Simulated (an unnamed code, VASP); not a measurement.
# Zr23Si7O60 (undercooled, nearly rigid 77ZrO2-23SiO2 (mol %) at 1800 K) in two plane-wave programs

Aim: how closely do two programs agree when they are given the same cell, functional and k mesh? Of the first pair: The structure shown is the start of the unnamed-code relaxation below; VASP solves that cell, so the two are compared at the walk's first step.

Main program and level: unnamed code; plane waves, with VASP 6.6.1 beside it; PBE.

### 1. The structure

The cell holds 90 atoms: 23 Zr, 7 Si and 60 O. Its edges and angles: a = 10.716 Å, b = 10.716 Å, c = 10.716 Å, α = 90.0°, β = 90.0°, γ = 90.0°. As first built, before any earlier steps moved the atoms or strained the cell (in the runner's words): 90 atoms (23 Zr, 7 Si, 60 O) placed at random at 4.39 g/cm^3, melted at 4000 K for 10 ps at fixed volume with the Morse and Coulomb pair potential with partial charges (Pedone, Malavasi, Menziani, Cormack and Segre, J. Phys. Chem. B 110, 11780 (2006)). Snapshot at the end of a hold of 10 ps at 1800 K and fixed volume.

### 2. The unnamed code: relaxation, PBE

The unnamed code runs on its PAW soft_1 files.

The two programs are compared at the cell with which this relaxation starts, whose forces are those of its first step.

Contents of input.yaml:

```yaml
crystal:
  lattice:
    - [10.716, 0.0, 0.0]
    - [0.0, 10.716, 0.0]
    - [0.0, 0.0, 10.716]
  atoms:
    - { symbol: Zr, position: [0.18579693915640166, 0.8179637924598732, 0.33220418066442703] }
    - { symbol: Zr, position: [0.012290033594624862, 0.33871780515117583, 0.409341172079134] }
    - { symbol: Zr, position: [0.25432064203060845, 0.6642030608435985, 0.6463139231056365] }
    - { symbol: Zr, position: [0.45949048152295635, 0.7846491228070176, 0.41997946995147445] }
    - { symbol: Zr, position: [0.12554124673385592, 0.10785740948114969, 0.22726763717805154] }
    - { symbol: Zr, position: [0.6713232549458754, 0.7311403508771931, 0.6370567375886526] }
    - { symbol: Zr, position: [0.45070921985815604, 0.7357782754759239, 0.8506718924972005] }
    - { symbol: Zr, position: [0.9804777902202315, 0.5003826054497947, 0.716022769690183] }
    - { symbol: Zr, position: [0.9604423292273236, 0.8723497573721539, 0.7513811123553565] }
    - { symbol: Zr, position: [0.94662187383352, 0.869671519223591, 0.07434677118327734] }
    - { symbol: Zr, position: [0.6673758865248227, 0.9843691675998508, 0.8624206793579694] }
    - { symbol: Zr, position: [0.3984509145203434, 0.5525102650242628, 0.1641377379619261] }
    - { symbol: Zr, position: [0.4539380365808138, 0.9867767823814856, 0.11326054497946995] }
    - { symbol: Zr, position: [0.46058230683090706, 0.11747853676745054, 0.6080533781261666] }
    - { symbol: Zr, position: [0.8446435237028742, 0.17988988428518105, 0.6615901455767078] }
    - { symbol: Zr, position: [0.2260171705860396, 0.9963792459873086, 0.8226110488988428] }
    - { symbol: Zr, position: [0.8697181784247855, 0.7325774542739829, 0.39259985069055614] }
    - { symbol: Zr, position: [0.5146603210153042, 0.24515677491601345, 0.8466405375139978] }
    - { symbol: Zr, position: [0.08018850317282568, 0.5691396043299739, 0.13907241508025384] }
    - { symbol: Zr, position: [0.6626073161627474, 0.7406121687196715, 0.0824281448301605] }
    - { symbol: Zr, position: [0.9935610302351625, 0.24351437103396792, 0.9501493094438225] }
    - { symbol: Zr, position: [0.8202314296379246, 0.479273982829414, 0.13451847704367303] }
    - { symbol: Zr, position: [0.718859649122807, 0.9731989548338934, 0.3703154162000747] }
    - { symbol: Si, position: [0.4333519970138111, 0.3883258678611422, 0.5389137737961927] }
    - { symbol: Si, position: [0.2621967151922359, 0.4779581933557298, 0.8879432624113476] }
    - { symbol: Si, position: [0.13882978723404257, 0.05896789846957821, 0.5524169466218738] }
    - { symbol: Si, position: [0.6971537887271371, 0.5269316909294514, 0.8569522209779769] }
    - { symbol: Si, position: [0.7073721537887272, 0.4263717805151176, 0.43145763344531546] }
    - { symbol: Si, position: [0.36314856289660324, 0.2589772303098171, 0.3065229563269877] }
    - { symbol: Si, position: [0.8405188503172826, 0.16550951847704368, 0.17541993281075027] }
    - { symbol: O, position: [0.7824188129899217, 0.8149122807017544, 0.7562989921612542] }
    - { symbol: O, position: [0.035283687943262414, 0.1796099290780142, 0.5605356476297126] }
    - { symbol: O, position: [0.06252332960059724, 0.46494027622247114, 0.5486935423665548] }
    - { symbol: O, position: [0.817702500933184, 0.2861422172452408, 0.07890070921985816] }
    - { symbol: O, position: [0.6483016050765211, 0.1408641284061217, 0.6962579320642032] }
    - { symbol: O, position: [0.9142590518850318, 0.31923292273236287, 0.7791899962672639] }
    - { symbol: O, position: [0.35510451661067566, 0.8983669279581933, 0.2792646509891751] }
    - { symbol: O, position: [0.5600130645763345, 0.8668159761104891, 0.9722377752892871] }
    - { symbol: O, position: [0.4819802164986936, 0.6927025009331841, 0.5928424785367675] }
    - { symbol: O, position: [0.9638204553938038, 0.4874393430384472, 0.29245054124673386] }
    - { symbol: O, position: [0.43957633445315414, 0.310143710339679, 0.6699981336319523] }
    - { symbol: O, position: [0.38313736468831655, 0.13347331093691675, 0.2338185890257559] }
    - { symbol: O, position: [0.6876166480029863, 0.7980403135498321, 0.4539473684210526] }
    - { symbol: O, position: [0.434518477043673, 0.2430011198208287, 0.45343411720791343] }
    - { symbol: O, position: [0.050102650242627854, 0.8985162374020158, 0.9132792086599478] }
    - { symbol: O, position: [0.9502426278462114, 0.6707820082120195, 0.05754945875326615] }
    - { symbol: O, position: [0.2859275849197462, 0.8212206047032475, 0.7808044046285929] }
    - { symbol: O, position: [0.8643896976483764, 0.9094438223217619, 0.2659014557670773] }
    - { symbol: O, position: [0.07969391564016425, 0.6605823068309071, 0.7297965658827922] }
    - { symbol: O, position: [0.5489641657334826, 0.8691955953714072, 0.7248506905561777] }
    - { symbol: O, position: [0.47725830533781266, 0.6618794326241135, 0.03469578200821202] }
    - { symbol: O, position: [0.13138297872340426, 0.44449421425905195, 0.8324374766703996] }
    - { symbol: O, position: [0.7087625979843226, 0.5516703994027622, 0.992170586039567] }
    - { symbol: O, position: [0.912551325121314, 0.07894736842105264, 0.07827547592385219] }
    - { symbol: O, position: [0.24363568495707352, 0.5084359835759612, 0.02616648002986189] }
    - { symbol: O, position: [0.8629619260918254, 0.032820082120194105, 0.8027155655095186] }
    - { symbol: O, position: [0.5692889137737962, 0.10552444942142591, 0.9800298618887646] }
    - { symbol: O, position: [0.6064856289660322, 0.8720231429637925, 0.21392310563643155] }
    - { symbol: O, position: [0.32932064203060846, 0.4913867114594998, 0.5699421425905189] }
    - { symbol: O, position: [0.76165546845838, 0.5744027622247108, 0.4627379619260919] }
    - { symbol: O, position: [0.39691116088092576, 0.390304217991788, 0.882661440836133] }
    - { symbol: O, position: [0.8125233296005974, 0.5469578200821202, 0.7415360209033222] }
    - { symbol: O, position: [0.02975923852183651, 0.7310843598357596, 0.3015584173198955] }
    - { symbol: O, position: [0.14572601717058606, 0.21456700261291528, 0.08126166480029863] }
    - { symbol: O, position: [0.3920772676371781, 0.392795819335573, 0.2719671519223591] }
    - { symbol: O, position: [0.1109182530795073, 0.9263157894736842, 0.17973124300111984] }
    - { symbol: O, position: [0.19083613288540502, 0.2736842105263158, 0.3229003359462486] }
    - { symbol: O, position: [0.2322788353863382, 0.6478070175438597, 0.22624113475177304] }
    - { symbol: O, position: [0.8180944382232177, 0.056578947368421055, 0.49262784621127287] }
    - { symbol: O, position: [0.49384098544232924, 0.6339585666293394, 0.30983575961179544] }
    - { symbol: O, position: [0.27346024636058236, 0.7526595744680852, 0.4856009705113849] }
    - { symbol: O, position: [0.13418253079507278, 0.0016890630832400151, 0.4054871220604704] }
    - { symbol: O, position: [0.3384191862635312, 0.5934957073534901, 0.8231709593131765] }
    - { symbol: O, position: [0.8242254572601717, 0.34138671145949984, 0.5176278462112729] }
    - { symbol: O, position: [0.696799178798059, 0.1312989921612542, 0.25067189249720045] }
    - { symbol: O, position: [0.784257185516984, 0.8709686450167973, 0.9909201194475552] }
    - { symbol: O, position: [0.9545072788353864, 0.2034621127286301, 0.27164053751399775] }
    - { symbol: O, position: [0.7544699514744307, 0.6470511384845091, 0.21135684957073536] }
    - { symbol: O, position: [0.658016050765211, 0.3778742067935797, 0.8418626353116835] }
    - { symbol: O, position: [0.7250559910414335, 0.3965098917506532, 0.2979283314669653] }
    - { symbol: O, position: [0.10014930944382232, 0.9716965285554311, 0.6550111982082867] }
    - { symbol: O, position: [0.905253826054498, 0.8049832026875701, 0.551427771556551] }
    - { symbol: O, position: [0.5718271743187757, 0.4098824188129899, 0.5100223964165733] }
    - { symbol: O, position: [0.5366927958193356, 0.9892030608435984, 0.4775289287047406] }
    - { symbol: O, position: [0.30183837252706236, 0.9682810750279955, 0.005421799178798059] }
    - { symbol: O, position: [0.984089212392684, 0.4398096304591266, 0.05200634565136245] }
    - { symbol: O, position: [0.2810936916759985, 0.07754759238521837, 0.5589399029488615] }
    - { symbol: O, position: [0.5991601343784995, 0.6216965285554311, 0.8112728630085854] }
    - { symbol: O, position: [0.3992441209406495, 0.10625233296005973, 0.7896509891750654] }
    - { symbol: O, position: [0.12907801418439718, 0.1522956326987682, 0.8324094811496827] }
kpoints:
  mp_grid:
    grid: [1, 1, 1]
hamiltonian:
  xc: pbe
  pseudopotentials:
    kind: paw
    xc_functional: pbe
    paw:
      folder: "./paw"
scf:
  occupations:
    method: fixed
relax:
  f_tol: 0.05
  max_steps: 144
  cell: {}
output:
  forces: true
```

Run with:

```bash
$ python study.py
```

This run, without the script's others, took 2.2 min on 4 threads of Intel Xeon Platinum 8559C (Emerald Rapids), shared host.

### 3. VASP: single point, PBE, start cell, pair 1

The same cell, functional and mesh now go to VASP, with its own data sets.

Lines of VASP's logs that name or quote its potential files are left out.

Contents of INCAR:

```
SYSTEM = Zr23Si7O60
PREC = Accurate
ENCUT = 520
EDIFF = 1E-06
NELM = 120
ISMEAR = 0
SIGMA = 0.01
LREAL = Auto
ALGO = Normal
GGA = PE
NBANDS = 400
LASPH = .TRUE.
LORBIT = 11
LWAVE = .FALSE.
LCHARG = .FALSE.
ISIF = 2
GGA_COMPAT = .FALSE.
EFERMI = MIDGAP
NCORE = 2
```

Contents of POSCAR:

```
Zr23Si7O60
1.0
   10.7160000000      0.0000000000      0.0000000000
    0.0000000000     10.7160000000      0.0000000000
    0.0000000000      0.0000000000     10.7160000000
Zr Si O
23 7 60
Direct
    0.1857969392      0.8179637925      0.3322041807
    0.0122900336      0.3387178052      0.4093411721
    0.2543206420      0.6642030608      0.6463139231
    0.4594904815      0.7846491228      0.4199794700
    0.1255412467      0.1078574095      0.2272676372
    0.6713232549      0.7311403509      0.6370567376
    0.4507092199      0.7357782755      0.8506718925
    0.9804777902      0.5003826054      0.7160227697
    0.9604423292      0.8723497574      0.7513811124
    0.9466218738      0.8696715192      0.0743467712
    0.6673758865      0.9843691676      0.8624206794
    0.3984509145      0.5525102650      0.1641377380
    0.4539380366      0.9867767824      0.1132605450
    0.4605823068      0.1174785368      0.6080533781
    0.8446435237      0.1798898843      0.6615901456
    0.2260171706      0.9963792460      0.8226110489
    0.8697181784      0.7325774543      0.3925998507
    0.5146603210      0.2451567749      0.8466405375
    0.0801885032      0.5691396043      0.1390724151
    0.6626073162      0.7406121687      0.0824281448
    0.9935610302      0.2435143710      0.9501493094
    0.8202314296      0.4792739828      0.1345184770
    0.7188596491      0.9731989548      0.3703154162
    0.4333519970      0.3883258679      0.5389137738
    0.2621967152      0.4779581934      0.8879432624
    0.1388297872      0.0589678985      0.5524169466
    0.6971537887      0.5269316909      0.8569522210
    0.7073721538      0.4263717805      0.4314576334
    0.3631485629      0.2589772303      0.3065229563
    0.8405188503      0.1655095185      0.1754199328
    0.7824188130      0.8149122807      0.7562989922
    0.0352836879      0.1796099291      0.5605356476
    0.0625233296      0.4649402762      0.5486935424
    0.8177025009      0.2861422172      0.0789007092
    0.6483016051      0.1408641284      0.6962579321
    0.9142590519      0.3192329227      0.7791899963
    0.3551045166      0.8983669280      0.2792646510
    0.5600130646      0.8668159761      0.9722377753
    0.4819802165      0.6927025009      0.5928424785
    0.9638204554      0.4874393430      0.2924505412
    0.4395763345      0.3101437103      0.6699981336
    0.3831373647      0.1334733109      0.2338185890
    0.6876166480      0.7980403135      0.4539473684
    0.4345184770      0.2430011198      0.4534341172
    0.0501026502      0.8985162374      0.9132792087
    0.9502426278      0.6707820082      0.0575494588
    0.2859275849      0.8212206047      0.7808044046
    0.8643896976      0.9094438223      0.2659014558
    0.0796939156      0.6605823068      0.7297965659
    0.5489641657      0.8691955954      0.7248506906
    0.4772583053      0.6618794326      0.0346957820
    0.1313829787      0.4444942143      0.8324374767
    0.7087625980      0.5516703994      0.9921705860
    0.9125513251      0.0789473684      0.0782754759
    0.2436356850      0.5084359836      0.0261664800
    0.8629619261      0.0328200821      0.8027155655
    0.5692889138      0.1055244494      0.9800298619
    0.6064856290      0.8720231430      0.2139231056
    0.3293206420      0.4913867115      0.5699421426
    0.7616554685      0.5744027622      0.4627379619
    0.3969111609      0.3903042180      0.8826614408
    0.8125233296      0.5469578201      0.7415360209
    0.0297592385      0.7310843598      0.3015584173
    0.1457260172      0.2145670026      0.0812616648
    0.3920772676      0.3927958193      0.2719671519
    0.1109182531      0.9263157895      0.1797312430
    0.1908361329      0.2736842105      0.3229003359
    0.2322788354      0.6478070175      0.2262411348
    0.8180944382      0.0565789474      0.4926278462
    0.4938409854      0.6339585666      0.3098357596
    0.2734602464      0.7526595745      0.4856009705
    0.1341825308      0.0016890631      0.4054871221
    0.3384191863      0.5934957074      0.8231709593
    0.8242254573      0.3413867115      0.5176278462
    0.6967991788      0.1312989922      0.2506718925
    0.7842571855      0.8709686450      0.9909201194
    0.9545072788      0.2034621127      0.2716405375
    0.7544699515      0.6470511385      0.2113568496
    0.6580160508      0.3778742068      0.8418626353
    0.7250559910      0.3965098918      0.2979283315
    0.1001493094      0.9716965286      0.6550111982
    0.9052538261      0.8049832027      0.5514277716
    0.5718271743      0.4098824188      0.5100223964
    0.5366927958      0.9892030608      0.4775289287
    0.3018383725      0.9682810750      0.0054217992
    0.9840892124      0.4398096305      0.0520063457
    0.2810936917      0.0775475924      0.5589399029
    0.5991601344      0.6216965286      0.8112728630
    0.3992441209      0.1062523330      0.7896509892
    0.1290780142      0.1522956327      0.8324094811
```

Contents of KPOINTS:

```
Automatic mesh
0
Gamma
1 1 1
0 0 0
```

PAW data sets: Zr_sv, Si and O (PBE family, release 64).

Run with:

```bash
$ mpirun -np 8 vasp_gam
```

The log of the run:

```text
[banner, memory and clock lines left out]
running    8 mpi-ranks, on    1 nodes
[...]
LDA part: xc-table for (Slater+PW92), standard interpolation
 POSCAR, INCAR and KPOINTS ok, starting setup
[...]
entering main loop
       N       E                     dE             d eps       ncg     rms          rms(c)
DAV:   1     0.865358544589E+04    0.86536E+04   -0.41284E+05   800   0.173E+03
DAV:   2    -0.432305066121E+02   -0.86968E+04   -0.83599E+04   944   0.503E+02
DAV:   3    -0.909466027818E+03   -0.86624E+03   -0.86098E+03   968   0.157E+02
DAV:   4    -0.964850105679E+03   -0.55384E+02   -0.55289E+02  1400   0.337E+01
[...]
DAV:  17    -0.795964224414E+03   -0.76413E-05   -0.16687E-05   848   0.878E-03    0.570E-03
DAV:  18    -0.795964226869E+03   -0.24546E-05   -0.66825E-06   864   0.527E-03    0.238E-03
DAV:  19    -0.795964227238E+03   -0.36903E-06   -0.11493E-06   592   0.205E-03
   1 F= -.79596423E+03 E0= -.79596423E+03  d E =0.000000E+00
```

Hardware: 8 MPI ranks of Intel Xeon Platinum 8259CL at 2.50GHz (Skylake/Cascade Lake), shared host.

Parts of OUTCAR (step 3):

```text
  FREE ENERGIE OF THE ION-ELECTRON SYSTEM (eV)
  ---------------------------------------------------
  free  energy   TOTEN  =      -795.9642272381 eV

  energy  without entropy=     -795.9642272381  energy(sigma->0) =     -795.96422724

[... 1 further part left out ...]
```

The run ends at a pressure of -1.57 GPa, with forces up to 10 eV/Å.

### 4. Side by side

Known differences besides the potentials themselves: fixed occupations in the unnamed code, narrow Gaussian smearing in VASP; the unnamed code takes its cutoff from its data sets, VASP runs at 520 eV. Total energies have different zeros and are not compared.

Forces on 10 of the 90 atoms, those with the largest forces and the largest differences (eV/Å; atoms numbered as in POSCAR):

```tsv
atom	unnamed code x, y, z	VASP x, y, z
Zr17	-1.589, -2.092, -0.070	-1.643, -2.153, -0.144
Si26	-2.315, 4.257, -6.076	-2.349, 4.253, -6.084
Si27	1.184, -6.173, -7.846	1.211, -6.176, -7.864
Si28	1.466, 2.858, 7.605	1.421, 2.848, 7.678
O53	1.774, 1.561, 6.964	1.787, 1.575, 6.992
O55	-0.659, 1.525, 5.545	-0.670, 1.541, 5.605
O62	-3.498, 1.552, 2.087	-3.600, 1.578, 2.116
O80	0.309, -0.993, -6.764	0.326, -0.998, -6.842
O81	-2.089, -4.842, 4.790	-2.108, -4.862, 4.811
O82	1.254, -0.536, 0.779	1.277, -0.496, 0.872
```

The forces differ by 30 meV/Å r.m.s., which is 1.6 % of the r.m.s. force of 1.905 eV/Å (both taken over all components).

### 5. The unnamed code: relaxation, PBE

This run makes the geometry at which the two programs are then compared. The cell compared in this pair holds 1209.16 Å³, against 1230.55 Å³ for the pair before.

The structure compared here is the end of the unnamed-code relaxation.

This is the run of step 2 again, met here at its other cell.

(Part 1 of 2 ends here.)

[Lines on the potential files, build, host, timing and source positions are cut from VASP's logs without a mark.]

[Logs are printed without paths, hosts, clocks, repeated set-up lines and the standing remarks that a program may print on its own settings, such as how far it seeks lower states.]

[Hosts, paths, dates, database ids (printed as entryN), source tags and the programs' standing remarks are cut or masked in the printed files.]

[VASP runs that did not converge can be left out without a line of their own.]
